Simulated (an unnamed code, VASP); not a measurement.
# Cross-check of Ge (Germanium) between VASP and the unnamed code, part 3 of 3

Aim: how closely do two programs agree when they are given the same cell, functional and k mesh? The structure shown is the end of the unnamed-code relaxation below.

VASP 6.6.1 and the unnamed code.

So far: The starting structure; the unnamed code: relaxation, r2SCAN; VASP: single point, r2SCAN.

**3. VASP: single point, r2SCAN (continued)**

Level of this step: r2SCAN; plane waves and PAW (Ge_d) (VASP).

Numbers of over 12 decimals in the logs are rounded to 6 here.

OUTCAR, selected parts (step 3):

```text
ion  position               nearest neighbor table
   1  0.499  0.499  0.501-   2 2.44   2 2.44   2 2.45   2 2.45
   2  0.751  0.751  0.749-   1 2.44   1 2.44   1 2.45   1 2.45

  LATTYP: Found a body centered orthorhombic cell.
 ALAT       =     3.9317715564
 B/A-ratio  =     1.0208746580
 C/A-ratio  =     1.4528619716

 Subroutine GETGRP returns: Found  8 space group operations
 (whereof  2 operations were pure point group operations)

The static configuration has the point symmetry C_1h.
 The point group associated with its full space group is D_2h.

   k-points           NKPTS =   1728   k-points in BZ     NKDIM =   1728   number of bands    NBANDS=     20

   dimension x,y,z NGX =    32 NGY =   32 NGZ =   30
   dimension x,y,z NGXF=    64 NGYF=   64 NGZF=   60

   ENCUT  =  550.0 eV  40.42 Ry    6.36 a.u.   7.66  7.66  7.52*2*pi/ulx,y,z

   NELECT =      28.0000    total number of electrons

 k-points in reciprocal lattice and weights: Points of the shifted mesh
   0.04166667  0.04166667  0.04166667       0.001
   0.04166667  0.04166667  0.12500000       0.001
   0.04166667  0.04166667  0.20833333       0.001
   0.04166667  0.04166667  0.29166667       0.001
   0.04166667  0.04166667  0.37500000       0.001
   0.04166667  0.04166667  0.45833333       0.001
   0.04166667  0.04166667  0.54166667       0.001
   0.04166667  0.04166667  0.62500000       0.001
   0.04166667  0.04166667  0.70833333       0.001
[...]
0.95833333  0.95833333  0.87500000       0.001
   0.95833333  0.95833333  0.95833333       0.001

 average (electrostatic) potential at core
       1 -79.4068       2 -79.4068

 E-fermi :   4.9994

 k-point     1 :       0.0417    0.0417    0.0417
  band No.  band energies     occupation
    ...
     10     -20.3710      2.00000
     11      -8.4718      2.00000
     12       4.2678      2.00000
     13       4.7504      2.00000
     14       4.7950      2.00000
     15       5.7270      0.00000
     16       7.4944      0.00000
     17       7.6920      0.00000
     18       7.7657      0.00000
     19      12.0536      0.00000
    ...

 k-point     2 :       0.0417    0.0417    0.1250
  band No.  band energies     occupation
    ...
     10     -20.3683      2.00000
     11      -8.3485      2.00000
     12       3.0838      2.00000
     13       4.2617      2.00000
     14       4.6787      2.00000
     15       6.2025      0.00000
     16       7.6256      0.00000
     17       7.8427      0.00000
     18       8.6623      0.00000
     19      12.6623      0.00000
    ...

 k-point     3 :       0.0417    0.0417    0.2083
  band No.  band energies     occupation
    ...
     10     -20.3608      2.00000
     11      -8.0477      2.00000
     12       1.3999      2.00000
     13       3.8152      2.00000
     14       4.3481      2.00000
     15       6.1133      0.00000
     16       8.0941      0.00000
     17       8.4251      0.00000
     18       9.8853      0.00000
     19      13.2621      0.00000
    ...

  Total        0.4547190      0.4547190      0.0525860      0.4050877      0.0000000      0.0000000
  in kB       16.1630039     16.1630039      1.8691710     14.3988565      0.0000000      0.0000000
  external PRESSURE =      11.3983930 kB  Pullay stress =       0.0000000 kB

  energy-cutoff  :      550.00
  volume of cell :       45.07
      direct lattice vectors                 reciprocal lattice vectors
    -0.029017678  2.809200007  2.856160688    -0.176166896  0.176166896  0.175060179
     2.809200007 -0.029017678  2.856160688     0.176166896 -0.176166896  0.175060179
     2.780182330  2.780182330  0.000000000     0.179844320  0.179844320 -0.175060179

 POSITION                                       TOTAL-FORCE (eV/Angst)
 -----------------------------------------------------------------------------------
      2.78011      2.78011      2.84885        -0.000000      0.000000     -0.002841
      4.17020      4.17020      4.29156         0.000000     -0.000000      0.002841
 -----------------------------------------------------------------------------------
    total drift:                                0.000003      0.000003      0.000001

  FREE ENERGIE OF THE ION-ELECTRON SYSTEM (eV)
  ---------------------------------------------------
  free  energy   TOTEN  =       -27.7370224125 eV

  energy  without entropy=      -27.7370224125  energy(sigma->0) =      -27.73702241

 total charge
# of ion       s       p       d       tot
------------------------------------------
    1        1.104   1.296  10.023  12.423
    2        1.104   1.296  10.023  12.423
--------------------------------------------------
tot          2.208   2.592  20.047  24.847

[... 3 further parts left out ...]
```

The run ends at a pressure of 1.14 GPa, with forces up to 0.0028 eV/Å.

**4. Side by side**

Known differences besides the potentials themselves: VASP keeps PBE cores, the unnamed code makes them for the functional; the cutoff is 500 eV in the unnamed code and 550 eV in VASP; the unnamed code's pressure holds a Pulay correction, VASP's none. Total energies have different zeros and are not compared.

Both answers:

| quantity | unnamed code | VASP | difference |
| --- | --- | --- | --- |
| pressure (GPa) | 0.97 | 1.14 | -0.17 |
| gap on the k mesh (eV) | 0.431 | 0.409 | +0.022 |

The largest component of a force difference here is 3 meV/Å. A gap on the mesh is an upper bound, since the band edges may lie between its points.

**5. Outcome**

```yaml
difference_in_gap_on_the_k_mesh_single_point_r2scan: 0.022 eV
```

The difference in gap on the k mesh is 0.022 eV (single point, r2SCAN), within the 0.08 eV picked in this series as the mark of a large difference. Such differences can come from data sets, numerical settings and the points named under the comparisons, not from the functional's error against experiment.

Run times and hardware (r2SCAN, Ge, 2 atoms, k-mesh 12×12×12), on shared hosts:

| program | run | cutoff | hardware | wall time |
| --- | --- | --- | --- | --- |
| VASP | SCF | 550 eV | 2 MPI ranks of Intel Xeon at 2.80GHz (Skylake/Cascade Lake) | not given |
| unnamed code | cell relaxation | 500 eV | 4 threads of Arm Neoverse V1 | 48 s |

[Lines on the potential files, build, host, timing and source positions are cut from VASP's logs without a mark.]

[Logs are printed without paths, hosts, clocks, repeated set-up lines and the standing remarks that a program may print on its own settings, such as how far it seeks lower states.]

[Hosts, paths, dates, database ids (printed as entryN), source tags and the programs' standing remarks are cut or masked in the printed files.]

[VASP runs that did not converge can be left out without a line of their own.]
